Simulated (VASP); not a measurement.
# GdMg (Pm-3m) in VASP: a series of runs

Runs on GdMg. Level: PBEsol. Tasks: single point, relaxation of cell and atoms.

Everything below comes from runs of VASP 6.6.1. Logs are shortened: lines on timing, memory, paths and dates and some standing lists are left out, and cuts for length are marked.

## (1) The cell of the first run

Symmetry: Pm-3m, No. 221, cubic system. The conventional cell has a = 3.781 Å, b = 3.781 Å, c = 3.781 Å, α = 90.00°, β = 90.00°, γ = 90.00°. Gd (site symmetry m-3m) has 8 Mg at 3.27 Å as nearest neighbours. Mg (site symmetry m-3m) has 8 Gd at 3.27 Å as nearest neighbours.

## (2) Single point, PBEsol, collinear spin, typed start (cell and atoms relaxed from 1.0 times the given volume)

File INCAR:

```
PREC     = Accurate       # precision mode
ENCUT    = 520            # plane-wave cutoff, eV
EDIFF    = 1E-7           # SCF threshold, eV
ISMEAR   = -1             # smearing method
SIGMA    = 0.05           # smearing width, eV
LREAL    = F              # projectors in reciprocal space
LASPH    = T              # aspherical terms in the spheres
NELM     = 150            # most SCF steps
ALGO     = Normal         # electronic algorithm
ISIF     = 2              # what is computed and relaxed
LWAVE    = F              # write WAVECAR
LCHARG   = F              # write CHGCAR
ISPIN    = 2              # spin polarisation
MAGMOM   = 7 0            # initial moments
LORBIT   = 11             # projections on sites
LMAXMIX  = 6              # l up to which the mixer works
GGA      = PS             # functional
NBANDS   = 21             # bands
```

File KPOINTS:

```
Automatic mesh
0
Gamma
  9 9 9
```

File POSCAR:

```
GdMg
1.0
    3.7807743138      0.0000000000      0.0000000000
    0.0000000000      3.7807743138      0.0000000000
    0.0000000000      0.0000000000      3.7807743138
Gd Mg
1 1
Direct
    0.0000000000      0.0000000000      0.0000000000
    0.5000000000      0.5000000000      0.5000000000
```

Potentials or basis: VASP PAW PBE potentials, release 64 (Gd, Mg).

Started as:

```sh
cat potpaw_PBE.64/Gd/POTCAR potpaw_PBE.64/Mg/POTCAR > POTCAR
mpirun -np 1 vasp_std > vasp.out
```

OUTCAR:

```text
PREC = Accurate
   ENCUT = 520
   EDIFF = 1E-7
   ISMEAR = -1
   LREAL = F
   LASPH = T
   NELM = 150
   ISIF = 2
   ISPIN = 2
   LORBIT = 11
   GGA = PS

 ion  position               nearest neighbor table
   1  0.000  0.000  0.000-   2 3.27   2 3.27   2 3.27   2 3.27   2 3.27   2 3.27   2 3.27   2 3.27

   2  0.500  0.500  0.500-   1 3.27   1 3.27   1 3.27   1 3.27   1 3.27   1 3.27   1 3.27   1 3.27

  LATTYP: Found a simple cubic cell.
 ALAT       =     3.7807743138

  Lattice vectors:

 A1 = (   3.7807743138,   0.0000000000,   0.0000000000)
 A2 = (   0.0000000000,   3.7807743138,   0.0000000000)
 A3 = (   0.0000000000,   0.0000000000,   3.7807743138)

Analysis of symmetry for initial positions (statically):
=====================================================================
 Subroutine PRICEL returns:
 Original cell was already a primitive cell.

 Routine SETGRP: Setting up the symmetry group for a
 simple cubic supercell.

 Subroutine GETGRP returns: Found 48 space group operations
 (whereof 48 operations were pure point group operations)
 out of a pool of 48 trial point group operations.

The static configuration has the point symmetry O_h .

Analysis of symmetry for dynamics (positions and initial velocities):
=====================================================================
 Subroutine PRICEL returns:
 Original cell was already a primitive cell.

 Routine SETGRP: Setting up the symmetry group for a
 simple cubic supercell.

 Subroutine GETGRP returns: Found 48 space group operations
 (whereof 48 operations were pure point group operations)
 out of a pool of 48 trial point group operations.

The dynamic configuration has the point symmetry O_h .

Analysis of structural, dynamic, and magnetic symmetry:
=====================================================================
 Subroutine PRICEL returns:
 Original cell was already a primitive cell.

 Routine SETGRP: Setting up the symmetry group for a
 simple cubic supercell.

 Subroutine GETGRP returns: Found 48 space group operations
 (whereof 48 operations were pure point group operations)
 out of a pool of 48 trial point group operations.

The overall configuration has the point symmetry O_h .

 Subroutine INISYM returns: Found 48 space group operations
 (whereof 48 operations are pure point group operations),
 and found     1 'primitive' translations

----------------------------------------------------------------------------------------

                                     Primitive cell

  volume of cell :      54.0433

  direct lattice vectors                    reciprocal lattice vectors
     3.780774314  0.000000000  0.000000000     0.264496084  0.000000000  0.000000000
     0.000000000  3.780774314  0.000000000     0.000000000  0.264496084  0.000000000
     0.000000000  0.000000000  3.780774314     0.000000000  0.000000000  0.264496084

  length of vectors
     3.780774314  3.780774314  3.780774314     0.264496084  0.264496084  0.264496084

  position of ions in fractional coordinates (direct lattice)
     0.000000000  0.000000000  0.000000000
     0.500000000  0.500000000  0.500000000

  ion indices of the primitive-cell ions
   primitive index   ion index
                 1           1
                 2           2

----------------------------------------------------------------------------------------

 KPOINTS: Automatic mesh

Automatic generation of k-mesh.
 Grid dimensions read from file:
 generate k-points for:    9    9    9

 Generating k-lattice:

  Cartesian coordinates                     Fractional coordinates (reciprocal lattice)
     0.029388454  0.000000000  0.000000000     0.111111111  0.000000000  0.000000000
     0.000000000  0.029388454  0.000000000     0.000000000  0.111111111  0.000000000
     0.000000000  0.000000000  0.029388454     0.000000000  0.000000000  0.111111111

  Length of vectors
     0.029388454  0.029388454  0.029388454

  Shift w.r.t. Gamma in fractional coordinates (k-lattice)
     0.000000000  0.000000000  0.000000000

 Subroutine IBZKPT returns following result:
 ===========================================

 Found     35 irreducible k-points:

 Following reciprocal coordinates:
            Coordinates               Weight
  0.000000  0.000000  0.000000      1.000000
  0.111111  0.000000  0.000000      6.000000
  0.222222  0.000000  0.000000      6.000000
  0.333333  0.000000  0.000000      6.000000
  0.444444  0.000000  0.000000      6.000000
  0.111111  0.111111  0.000000     12.000000
[... 16 lines left out ...]
  0.333333  0.333333  0.111111     24.000000
  0.444444  0.333333  0.111111     48.000000
 [... further k-points ...]
   k-points           NKPTS =     35   k-points in BZ     NKDIM =     35   number of bands    NBANDS=     21
   number of dos      NEDOS =    301   number of ions     NIONS =      2
   total plane-waves  NPLWV =  21952
   dimension x,y,z NGX =    28 NGY =   28 NGZ =   28
   dimension x,y,z NGXF=    56 NGYF=   56 NGZF=   56
   ions per type =               1   1
   NGX,Y,Z   is equivalent  to a cutoff of  12.31, 12.31, 12.31 a.u.
   NGXF,Y,Z  is equivalent  to a cutoff of  24.62, 24.62, 24.62 a.u.
 SYSTEM =  unknown system
   PREC   = accura    normal or accurate (medium, high low for compatibility)
   ISTART =      0    job   : 0-new  1-cont  2-samecut
   ICHARG =      2    charge: 1-file 2-atom 10-const
   ISPIN  =      2    spin polarized calculation?
   LNONCOLLINEAR =      F non collinear calculations
   LSORBIT =      F    spin-orbit coupling
   LASPH  =      T    aspherical Exc in radial PAW
   ENCUT  =  520.0 eV  38.22 Ry    6.18 a.u.   7.03  7.03  7.03*2*pi/ulx,y,z
   NELM   =    150;   NELMIN=  2; NELMDL= -5     # of ELM steps
   EDIFF  = 0.1E-06   stopping-criterion for ELM
   LREAL  =      F    real-space projection
   EDIFFG = 0.1E-05   stopping-criterion for IOM
   NSW    =      0    number of steps for IOM
   IBRION =     -1    ionic relax: 0-MD 1-quasi-New 2-CG
   NFREE  =      0    steps in history (QN), initial steepest desc. (CG)
   ISIF   =      2    stress and relaxation
   ISYM   =      2    0-nonsym 1-usesym 2-fastsym
   POTIM  = 0.5000    time-step for ionic-motion
   TEBEG  =    0.0;   TEEND  =   0.0 temperature during run
   PSTRESS=    0.0 pullay stress
   NELECT =      20.0000    total number of electrons
   NUPDOWN=      -1.0000    fix difference up-down
   EMIN   =  10.00;   EMAX   =-10.00  energy-range for DOS
   EFERMI =   0.00;   METHOD = LEGACY
   ISMEAR =    -1;   SIGMA  =   0.05  broadening in eV -4-tet -1-fermi 0-gaus
   EFERMI_NEDOS =   21; number of points for ismear=-14 and -15
   IALGO  =     38    algorithm
   IMIX   =      4    mixing-type and parameters
     AMIX     =   0.40;   BMIX     =  1.00
     AMIX_MAG =   1.60;   BMIX_MAG =  1.00
  volume/ion in A,a.u.               =      27.02       182.35
  Fermi-wavevector in a.u.,A,eV,Ry     =   1.175360  2.221107 18.796042  1.381470
  Thomas-Fermi vector in A             =   2.311741
   LORBIT       =     11    0 simple, 1 ext, 2 COOP (PROOUT), +10 PAW based schemes
   GGA     = PS    functional components
   LHFCALC =     F    Hartree Fock is set to
   AEXX    =    0.0000 exact exchange contribution
   IVDW    =     0    specifies the selected vdW correction
   LEPSILON=     F    determine dielectric tensor
   LRPA    =     F    only Hartree local field effects (RPA)
 spin polarized calculation
  energy-cutoff  :      520.00
  volume of cell :       54.04
 maximum number of plane-waves:      1466
   NGX = 15   NGY = 15   NGZ = 15

 number of electron      19.9999984 magnetization       7.5815157

 Free energy of the ion-electron system (eV)
  ---------------------------------------------------
  ext. energy  EPLUGINS =         0.00000000
  ---------------------------------------------------
  free energy    TOTEN  =       -13.94860870 eV

  energy without entropy =      -13.92987702  energy(sigma->0) =      -13.93924286

 E-fermi :   2.7757     XC(G=0):  -9.6105

 val. band max:        2.7682216106   @ k =   0.4444   0.4444   0.1111
 cond. band min:       2.7788978883   @ k =   0.2222   0.2222   0.1111
 fundamental gap:      0.0106762778
 Fermi energy:         2.7756616149

 spin component 1

 k-point     1 :       0.0000    0.0000    0.0000
  band No.  band energies     occupation
      1     -42.4526      1.00000
      2     -19.7390      1.00000
      3     -19.7390      1.00000
      4     -19.7390      1.00000
      5      -3.1183      1.00000
      6      -1.9607      1.00000
[... 13 lines left out ...]
     20       7.6142      0.00000
     21      11.9264      0.00000

 k-point     2 :       0.1111    0.0000    0.0000
  band No.  band energies     occupation
      1     -42.4513      1.00000
      2     -19.7695      1.00000
      3     -19.7364      1.00000
      4     -19.7364      1.00000
      5      -2.9491      1.00000
      6      -1.9679      1.00000
[... 13 lines left out ...]
     20       8.2159      0.00000
     21      11.5035      0.00000

 k-point     3 :       0.2222    0.0000    0.0000
  band No.  band energies     occupation
      1     -42.4479      1.00000
      2     -19.8459      1.00000
      3     -19.7298      1.00000
      4     -19.7298      1.00000
      5      -2.4655      1.00000
      6      -1.9837      1.00000
[... 13 lines left out ...]
     20       9.1884      0.00000
     21      10.2388      0.00000
[... 457 lines left out ...]
 k-point    23 :       0.3333    0.3333    0.1111
  band No.  band energies     occupation
      1     -42.4342      1.00000
      2     -19.9066      1.00000
      3     -19.9013      1.00000
      4     -19.7343      1.00000
      5      -1.9912      1.00000
      6      -1.9870      1.00000
[... 13 lines left out ...]
     20       9.9502      0.00000
     21      10.9324      0.00000

 k-point    24 :       0.4444    0.3333    0.1111
  band No.  band energies     occupation
      1     -42.4318      1.00000
      2     -19.9565      1.00000
      3     -19.8971      1.00000
      4     -19.7293      1.00000
      5      -1.9992      1.00000
      6      -1.9862      1.00000
[... 13 lines left out ...]
     20       9.2437      0.00000
     21      11.0471      0.00000

 [... further k-points ...]

 spin component 2

 k-point     1 :       0.0000    0.0000    0.0000
  band No.  band energies     occupation
      1     -39.2558      1.00000
      2     -17.3890      1.00000
      3     -17.3890      1.00000
      4     -17.3890      1.00000
      5      -2.6589      1.00000
      6       2.9307      0.04308
[... 13 lines left out ...]
     20       8.1118      0.00000
     21      12.6678      0.00000

 k-point     2 :       0.1111    0.0000    0.0000
  band No.  band energies     occupation
      1     -39.2541      1.00000
      2     -17.4274      1.00000
      3     -17.3856      1.00000
      4     -17.3856      1.00000
      5      -2.4850      1.00000
      6       2.9241      0.04882
[... 13 lines left out ...]
     20       8.8535      0.00000
     21      12.0724      0.00000

 k-point     3 :       0.2222    0.0000    0.0000
  band No.  band energies     occupation
      1     -39.2497      1.00000
      2     -17.5231      1.00000
      3     -17.3770      1.00000
      4     -17.3770      1.00000
      5      -1.9879      1.00000
      6       2.6600      0.90994
[... 13 lines left out ...]
     20       9.8461      0.00000
     21      10.7761      0.00000
[... 457 lines left out ...]
 k-point    23 :       0.3333    0.3333    0.1111
  band No.  band energies     occupation
      1     -39.2324      1.00000
      2     -17.5961      1.00000
      3     -17.5879      1.00000
      4     -17.3809      1.00000
      5      -0.0827      1.00000
      6       2.0756      1.00000
[... 13 lines left out ...]
     20      10.4586      0.00000
     21      11.7777      0.00000

 k-point    24 :       0.4444    0.3333    0.1111
  band No.  band energies     occupation
      1     -39.2292      1.00000
      2     -17.6565      1.00000
      3     -17.5825      1.00000
      4     -17.3742      1.00000
      5       0.3286      1.00000
      6       1.8187      1.00000
[... 13 lines left out ...]
     20       9.8733      0.00000
     21      11.8640      0.00000

 [... further k-points ...]
[... 5 lines left out ...]
  --------------------------------------------------------------------------------------
  -------------------------------------------------------------------------------------
  Total        0.0059261      0.0059261      0.0059261     -0.0000000      0.0000000     -0.0000000
  in kB        0.1756875      0.1756875      0.1756875     -0.0000000      0.0000000     -0.0000000
  external PRESSURE =       0.1756875 kB  Pullay stress =       0.0000000 kB

 VOLUME and BASIS-vectors are now :
 -----------------------------------------------------------------------------
  energy-cutoff  :      520.00
  volume of cell :       54.04
      direct lattice vectors                 reciprocal lattice vectors
     3.780774314  0.000000000  0.000000000     0.264496084  0.000000000  0.000000000
     0.000000000  3.780774314  0.000000000     0.000000000  0.264496084  0.000000000
     0.000000000  0.000000000  3.780774314     0.000000000  0.000000000  0.264496084

 POSITION                                       TOTAL-FORCE (eV/Angst)
 -----------------------------------------------------------------------------------
      0.00000      0.00000      0.00000         0.000000      0.000000      0.000000
      1.89039      1.89039      1.89039         0.000000      0.000000      0.000000
 -----------------------------------------------------------------------------------
    total drift:                               -0.000000     -0.000000     -0.000000

  FREE ENERGIE OF THE ION-ELECTRON SYSTEM (eV)
  ---------------------------------------------------
  free  energy   TOTEN  =       -13.9486087014 eV

  energy  without entropy=      -13.9298770158  energy(sigma->0) =      -13.93924286

 total charge

# of ion       s       p       d       f       tot
--------------------------------------------------
    1        2.053   5.561   0.566   6.999  15.179
    2        0.237   0.137   0.011   0.000   0.385
--------------------------------------------------
tot          2.290   5.698   0.577   6.999  15.565

 magnetization (x)

# of ion       s       p       d       f       tot
--------------------------------------------------
    1        0.003  -0.057   0.206   6.797   6.948
    2       -0.011   0.010   0.003   0.000   0.002
--------------------------------------------------
tot         -0.008  -0.047   0.209   6.797   6.951
```

It took 76 s on 1 thread of Intel Xeon Platinum 8488C (Sapphire Rapids), shared host; peak memory 0.23 GiB.

What came out:

```yaml
Free_energy: -13.9486 eV
Pressure: 0.0 GPa
Band_gap_on_the_k_mesh: none (metal or under the smearing width)
Net_moment: 7.58 μB per cell
Site_moments: Gd +6.95; Mg +0.00 μB
Valence_electrons_inside_the_program's_atomic_spheres: Gd 15.18; Mg 0.39
```

Caveat: the PAW data sets were made with another functional, which shifts forces and pressure a little; spin-orbit coupling is left out, which moves the levels of the heavy elements; without U or exact exchange the f levels are misplaced, which can shift volumes.

[end of part 1 of 2]
